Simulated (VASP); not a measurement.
# Hf7CoO15 (a cell with a defect) in VASP: notebook

Hf7CoO15 (a cell with a defect) is run at these levels: PBE; tasks: single point.

Program: VASP 6.6.1. These are calculated values, not measurements. Logs are shortened: lines on timing, memory, paths and dates and some standing lists are left out, and cuts for length are marked.

## 1. The cell of the first run

The cell holds a defect, 23 atoms: a = 7.192 Å, b = 7.352 Å, c = 7.330 Å, α = 58.66°, β = 60.82°, γ = 60.52°.

## 2. Single point, PBE

File INCAR:

```
SYSTEM = Hf7CoO15
ALGO = Normal ; EDIFF = 1E-6
ENCUT = 520 ; GGA = PE
GGA_COMPAT = .FALSE. ; ISIF = 2
ISMEAR = -1 ; LASPH = .TRUE.
LCHARG = .TRUE. ; LELF = .TRUE.
LREAL = .FALSE. ; LVHAR = .TRUE.
LWAVE = .FALSE. ; NBANDS = 102
NELECT = 168.0 ; NELM = 120
PREC = Accurate ; SIGMA = 0.01
```

File KPOINTS:

```
k-points
0
G
  1 1 1
  0 0 0
```

File POSCAR:

```
Hf7CoO15
1.0
    0.0000000000      5.0697034780      5.1017273329
    5.2943205230      0.0000000000      5.1017273329
    5.2943205230      5.0697034780      0.0000000000
Hf Co O
7 1 15
Direct
    0.2284192209      0.0051170536      0.0332158180
    0.2507204969      0.4867653324      0.9944394346
    0.7575643167      0.9762559160      0.4923767811
    0.2197210869      0.0222922673      0.5082858150
    0.7252162306      0.5102661808     -0.0061273044
    0.2527227921      0.4856463860      0.4750155949
    0.7514147344      1.0183598781      0.9529560638
    0.6775658456      0.5054073308      0.6094772182
    0.0291206725      0.3525753421      0.0421402761
    0.5568810869      0.8163507318      0.5175249777
    0.4005977417      0.4764334057      0.6623556942
    0.8999776536      0.9922127549      0.1504669163
    0.1688428652      0.3550762439      0.3345872188
    0.6561681043      0.8531709950      0.8587208353
    0.3505105925      0.6596874431      0.1171378088
    0.8369386765      0.1905748782      0.6196579294
    0.1022048674      0.8670374741      0.4242953786
    0.6077398676      0.3638967888      0.9146678829
    0.4107408358      0.0575578265      0.1450103112
    0.8995437908      0.5536210099      0.6465162701
    0.2610873690      0.1401436988      0.7034904108
    0.0741800203      0.8026237801      0.8515411144
    0.5978967421      0.2995797246      0.3322400987
```

Potentials or basis: VASP PAW PBE potentials, release 64 (Hf_pv, Co, O).

Run with:

```sh
> cat potpaw_PBE.64/Hf_pv/POTCAR potpaw_PBE.64/Co/POTCAR potpaw_PBE.64/O/POTCAR > POTCAR
> mpirun -np 1 vasp_gam > vasp.out
```

OUTCAR:

```text
SYSTEM = Hf7CoO15
   EDIFF = 1E-6
   ENCUT = 520
   GGA = PE
   ISIF = 2
   ISMEAR = -1
   LASPH = .TRUE.
   LREAL = .FALSE.
   NELECT = 168.0
   NELM = 120
   PREC = Accurate

 ion  position               nearest neighbor table
   1  0.228  0.005  0.033-  21 2.02  15 2.08  19 2.10  12 2.12   9 2.25  17 2.33  14 2.57   3 3.42
                             2 3.48   6 3.48   4 3.52   7 3.56   5 3.66   5 3.69   7 3.70   6 3.76
   2  0.251  0.487  0.994-  22 1.99  13 2.03   9 2.07  18 2.13  11 2.16  15 2.38  19 2.56   8 3.00
                             1 3.48   5 3.50   6 3.53   4 3.53   7 3.57   4 3.68   5 3.70   7 3.78
   3  0.758  0.976  0.492-  23 2.02  17 2.07  12 2.16  10 2.16  14 2.19  20 2.51  16 2.57   8 3.38
                             1 3.42   5 3.49   7 3.52   4 3.56   6 3.62   4 3.66   6 3.71   5 3.72
   4  0.220  0.022  0.508-  13 2.02  17 2.14  10 2.15  21 2.20  22 2.21  19 2.26  16 2.30   7 3.36
                             6 3.41   1 3.52   2 3.53   3 3.56   3 3.66   2 3.68   1 3.81
   5  0.725  0.510  0.994-   9 2.02  18 2.06  14 2.06  23 2.14  20 2.14  15 2.24   8 3.02   3 3.49
                             2 3.50   6 3.50   1 3.66   7 3.68   7 3.69   1 3.69   2 3.70   3 3.72
   6  0.253  0.486  0.475-  11 2.07  13 2.13  20 2.14  15 2.15  23 2.18  21 2.19  17 2.34   4 3.41
                             1 3.48   5 3.50   2 3.53   3 3.62   3 3.71   1 3.76   2 3.80   5 3.86
   7  0.751  0.018  0.953-  16 2.01  12 2.07  22 2.09  19 2.11  18 2.13  14 2.14   8 3.08   4 3.36
                             3 3.52   1 3.56   2 3.57   5 3.68   5 3.69   1 3.70   2 3.78   3 3.82
   8  0.678  0.505  0.609-  18 1.83  10 1.86  11 1.93  20 1.96  16 1.99   2 3.00   5 3.02   7 3.08
                             3 3.38
   9  0.029  0.353  0.042-   5 2.02   2 2.07   1 2.25
  10  0.557  0.816  0.518-   8 1.86   4 2.15   3 2.16
  11  0.401  0.476  0.662-   8 1.93   6 2.07   2 2.16
  12  0.900  0.992  0.150-   7 2.07   1 2.12   3 2.16
  13  0.169  0.355  0.335-   4 2.02   2 2.03   6 2.13
  14  0.656  0.853  0.859-   5 2.06   7 2.14   3 2.19   1 2.57
  15  0.351  0.660  0.117-   1 2.08   6 2.15   5 2.24   2 2.38
  16  0.837  0.191  0.620-   8 1.99   7 2.01   4 2.30   3 2.57
  17  0.102  0.867  0.424-   3 2.07   4 2.14   1 2.33   6 2.34
  18  0.608  0.364  0.915-   8 1.83   5 2.06   2 2.13   7 2.13
  19  0.411  0.058  0.145-   1 2.10   7 2.11   4 2.26   2 2.56
  20  0.900  0.554  0.647-   8 1.96   6 2.14   5 2.14   3 2.51
  21  0.261  0.140  0.703-   1 2.02   6 2.19   4 2.20
  22  0.074  0.803  0.852-   2 1.99   7 2.09   4 2.21
  23  0.598  0.300  0.332-   3 2.02   5 2.14   6 2.18

  LATTYP: Found a face centered orthorhombic cell.
 ALAT       =    10.1394069560
 B/A-ratio  =     1.0063167116
 C/A-ratio  =     1.0443057559

  Lattice vectors:

 A1 = (  -5.2943205230,   0.0000000000,  -5.1017273329)
 A2 = (  -5.2943205230,   5.0697034780,   0.0000000000)
 A3 = (   0.0000000000,   5.0697034780,  -5.1017273329)

Analysis of symmetry for initial positions (statically):
=====================================================================
 Subroutine PRICEL returns:
 Original cell was already a primitive cell.

 Routine SETGRP: Setting up the symmetry group for a
 face centered orthorhombic supercell.

 Subroutine GETGRP returns: Found  1 space group operations
 (whereof  1 operations were pure point group operations)
 out of a pool of  8 trial point group operations.

The static configuration has the point symmetry C_1 .

Analysis of symmetry for dynamics (positions and initial velocities):
=====================================================================
 Subroutine PRICEL returns:
 Original cell was already a primitive cell.

 Routine SETGRP: Setting up the symmetry group for a
 face centered orthorhombic supercell.

 Subroutine GETGRP returns: Found  1 space group operations
 (whereof  1 operations were pure point group operations)
 out of a pool of  8 trial point group operations.

The dynamic configuration has the point symmetry C_1 .

 Subroutine INISYM returns: Found  1 space group operations
 (whereof  1 operations are pure point group operations),
 and found     1 'primitive' translations

----------------------------------------------------------------------------------------

                                     Primitive cell

  volume of cell :     273.8672

  direct lattice vectors                    reciprocal lattice vectors
     0.000000000  5.069703478  5.101727333    -0.094440825  0.098625098  0.098006022
     5.294320523  0.000000000  5.101727333     0.094440825 -0.098625098  0.098006022
     5.294320523  5.069703478  0.000000000     0.094440825  0.098625098 -0.098006022

  length of vectors
     7.192323347  7.352377274  7.330192573     0.168080813  0.168080813  0.168080813

  position of ions in fractional coordinates (direct lattice)
     0.228419221  0.005117054  0.033215818
     0.250720497  0.486765332  0.994439435
     0.757564317  0.976255916  0.492376781
     0.219721087  0.022292267  0.508285815
     0.725216231  0.510266181  0.993872696
     0.252722792  0.485646386  0.475015595
[... 15 lines left out ...]
     0.074180020  0.802623780  0.851541114
     0.597896742  0.299579725  0.332240099

  ion indices of the primitive-cell ions
   primitive index   ion index
                 1           1
                 2           2
                 3           3
                 4           4
                 5           5
                 6           6
[... 15 lines left out ...]
                22          22
                23          23

----------------------------------------------------------------------------------------

 KPOINTS: k-points

Automatic generation of k-mesh.
 Grid dimensions read from file:
 generate k-points for:    1    1    1

 Generating k-lattice:

  Cartesian coordinates                     Fractional coordinates (reciprocal lattice)
    -0.094440825  0.098625098  0.098006022     1.000000000  0.000000000  0.000000000
     0.094440825 -0.098625098  0.098006022     0.000000000  1.000000000  0.000000000
     0.094440825  0.098625098 -0.098006022     0.000000000  0.000000000  1.000000000

  Length of vectors
     0.168080813  0.168080813  0.168080813

  Shift w.r.t. Gamma in fractional coordinates (k-lattice)
     0.000000000  0.000000000  0.000000000

 Subroutine IBZKPT returns following result:
 ===========================================

 Found      1 irreducible k-points:

 Following reciprocal coordinates:
            Coordinates               Weight
  0.000000  0.000000  0.000000      1.000000
   k-points           NKPTS =      1   k-points in BZ     NKDIM =      1   number of bands    NBANDS=    102
   number of dos      NEDOS =    301   number of ions     NIONS =     23
   total plane-waves  NPLWV = 169344
   dimension x,y,z NGX =    54 NGY =   56 NGZ =   56
   dimension x,y,z NGXF=   108 NGYF=  112 NGZF=  112
   ions per type =               7   1  15
   NGX,Y,Z   is equivalent  to a cutoff of  12.48, 12.66, 12.70 a.u.
   NGXF,Y,Z  is equivalent  to a cutoff of  24.96, 25.32, 25.40 a.u.
 SYSTEM =  Hf7CoO15
   PREC   = accura    normal or accurate (medium, high low for compatibility)
   ISTART =      0    job   : 0-new  1-cont  2-samecut
   ICHARG =      2    charge: 1-file 2-atom 10-const
   ISPIN  =      1    spin polarized calculation?
   LNONCOLLINEAR =      F non collinear calculations
   LSORBIT =      F    spin-orbit coupling
   LASPH  =      T    aspherical Exc in radial PAW
   ENCUT  =  520.0 eV  38.22 Ry    6.18 a.u.  13.37 13.67 13.63*2*pi/ulx,y,z
   NELM   =    120;   NELMIN=  2; NELMDL= -5     # of ELM steps
   EDIFF  = 0.1E-05   stopping-criterion for ELM
   LREAL  =      F    real-space projection
   EDIFFG = 0.1E-04   stopping-criterion for IOM
   NSW    =      0    number of steps for IOM
   IBRION =     -1    ionic relax: 0-MD 1-quasi-New 2-CG
   NFREE  =      0    steps in history (QN), initial steepest desc. (CG)
   ISIF   =      2    stress and relaxation
   ISYM   =      2    0-nonsym 1-usesym 2-fastsym
   POTIM  = 0.5000    time-step for ionic-motion
   TEBEG  =    0.0;   TEEND  =   0.0 temperature during run
   PSTRESS=    0.0 pullay stress
   NELECT =     168.0000    total number of electrons
   NUPDOWN=      -1.0000    fix difference up-down
   EMIN   =  10.00;   EMAX   =-10.00  energy-range for DOS
   EFERMI =   0.00;   METHOD = LEGACY
   ISMEAR =    -1;   SIGMA  =   0.01  broadening in eV -4-tet -1-fermi 0-gaus
   EFERMI_NEDOS =   21; number of points for ismear=-14 and -15
   IALGO  =     38    algorithm
   IMIX   =      4    mixing-type and parameters
     AMIX     =   0.40;   BMIX     =  1.00
     AMIX_MAG =   1.60;   BMIX_MAG =  1.00
  volume/ion in A,a.u.               =      11.91        80.35
  Fermi-wavevector in a.u.,A,eV,Ry     =   1.391013  2.628634 26.326154  1.934918
  Thomas-Fermi vector in A             =   2.514893
   LORBIT       =      0    0 simple, 1 ext, 2 COOP (PROOUT), +10 PAW based schemes
   GGA     = PE    functional components
   LHFCALC =     F    Hartree Fock is set to
   AEXX    =    0.0000 exact exchange contribution
   IVDW    =     0    specifies the selected vdW correction
   LEPSILON=     F    determine dielectric tensor
   LRPA    =     F    only Hartree local field effects (RPA)
 non-spin polarized calculation
  energy-cutoff  :      520.00
  volume of cell :      273.87
 maximum number of plane-waves:      3694
 NGX is ok and might be reduce to    54
   NGX = 27   NGY = 27   NGZ = 27

 number of electron     168.0000004 magnetization

 Free energy of the ion-electron system (eV)
  ---------------------------------------------------
  ext. energy  EPLUGINS =         0.00000000
  ---------------------------------------------------
  free energy    TOTEN  =      -227.21833680 eV

  energy without entropy =     -227.21833680  energy(sigma->0) =     -227.21833680

 E-fermi :   4.1639     XC(G=0): -11.1447

 val. band max:        3.8189367657   @ k =   0.0000   0.0000   0.0000
 cond. band min:       4.5440140087   @ k =   0.0000   0.0000   0.0000
 fundamental gap:      0.7250772430
 Fermi energy:         4.1639138121

 k-point     1 :       0.0000    0.0000    0.0000
  band No.  band energies     occupation
      1     -26.7498      2.00000
      2     -26.7222      2.00000
      3     -26.6709      2.00000
      4     -26.6135      2.00000
      5     -26.5933      2.00000
      6     -26.5767      2.00000
[... 88 lines left out ...]
     95       8.4768      0.00000
     96       8.5237      0.00000
 [bands above 96 left out]

------------------------ aborting loop because EDIFF is reached ----------------------------------------

  FORCE on cell =-STRESS in cart. coord.  units (eV):
  Direction    XX          YY          ZZ          XY          YZ          ZX
  --------------------------------------------------------------------------------------
  -------------------------------------------------------------------------------------
  Total      -11.4811170    -11.4832537     -9.1765886      1.2670771      1.5885840      0.0507815
  in kB      -67.1668060    -67.1793059    -53.6848587      7.4126520      9.2935308      0.2970819
  external PRESSURE =     -62.6769902 kB  Pullay stress =       0.0000000 kB

 VOLUME and BASIS-vectors are now :
 -----------------------------------------------------------------------------
  energy-cutoff  :      520.00
  volume of cell :      273.87
      direct lattice vectors                 reciprocal lattice vectors
     0.000000000  5.069703478  5.101727333    -0.094440825  0.098625098  0.098006022
     5.294320523  0.000000000  5.101727333     0.094440825 -0.098625098  0.098006022
     5.294320523  5.069703478  0.000000000     0.094440825  0.098625098 -0.098006022

 POSITION                                       TOTAL-FORCE (eV/Angst)
 -----------------------------------------------------------------------------------
      0.20295      1.32641      1.19144        -0.085616     -0.026365      0.381167
      7.84197      6.31259      3.76245        -0.054802     -0.077650      0.048578
      7.77541      6.33683      8.84548         0.009225     -0.078046      0.132107
      2.80905      3.69078      1.23469         0.023145     -0.307050      0.354410
      7.96339      8.71527      6.30309        -0.318655     -0.204665     -0.139697
      5.08605      3.68942      3.76696         0.220477     -0.163730      0.165787
[... 15 lines left out ...]
      8.75768      4.69313      4.47321        -0.045604      0.071471     -0.069045
      3.34506      4.71552      4.57868        -0.085071      0.071477     -0.039264
 -----------------------------------------------------------------------------------
    total drift:                                0.000293     -0.000727     -0.000536

  FREE ENERGIE OF THE ION-ELECTRON SYSTEM (eV)
  ---------------------------------------------------
  free  energy   TOTEN  =      -227.2183367982 eV

  energy  without entropy=     -227.2183367982  energy(sigma->0) =     -227.21833680
```

Wall time 4.2 min (1 thread of Intel Xeon 8481C, shared host); peak memory 0.42 GiB.

What came out:

| Quantity | Value |
| --- | --- |
| Free energy | -227.2183 eV |
| Largest force | 0.482 eV/Å |

Forces in eV/Å, atoms in the order of the input:
```
Hf  -0.086 -0.026  0.381
Hf  -0.055 -0.078  0.049
Hf   0.009 -0.078  0.132
Hf   0.023 -0.307  0.354
Hf  -0.319 -0.205 -0.140
Hf   0.220 -0.164  0.166
Hf   0.024 -0.298  0.353
Co   0.077 -0.058  0.048
O    0.257 -0.109  0.124
O    0.132 -0.038 -0.050
O   -0.160  0.124 -0.182
O    0.044  0.036 -0.106
O   -0.323  0.349 -0.077
O   -0.004  0.258  0.024
O    0.034  0.082 -0.066
O   -0.019  0.208 -0.145
O    0.060  0.030 -0.281
O    0.165  0.097 -0.043
O   -0.034 -0.091 -0.151
O    0.023  0.059 -0.019
O    0.062  0.067 -0.263
O   -0.046  0.071 -0.069
O   -0.085  0.071 -0.039
```

Levels at points of the mesh, in eV from the Fermi level:
```
           k point  band 82  band 83  band 84  band 85  band 86  band 87
(0.00, 0.00, 0.00)    -0.66    -0.53    -0.35     0.38     1.25     2.58
```

Caveat: the k points lie up to 1.06 Å⁻¹ apart, too coarse for converged energies, forces and pressures; the cell carries a net charge on a neutralising background, which shifts energy and pressure; the cell is charged against a uniform background, so pressure and absolute levels hang on convention; spin-orbit coupling is left out, which moves the levels of the heavy elements; the run has no spin polarisation. Spin polarisation is off, so any magnetic state and its effect on volume and gap are missing.

(Continued in part 2 of 2.)
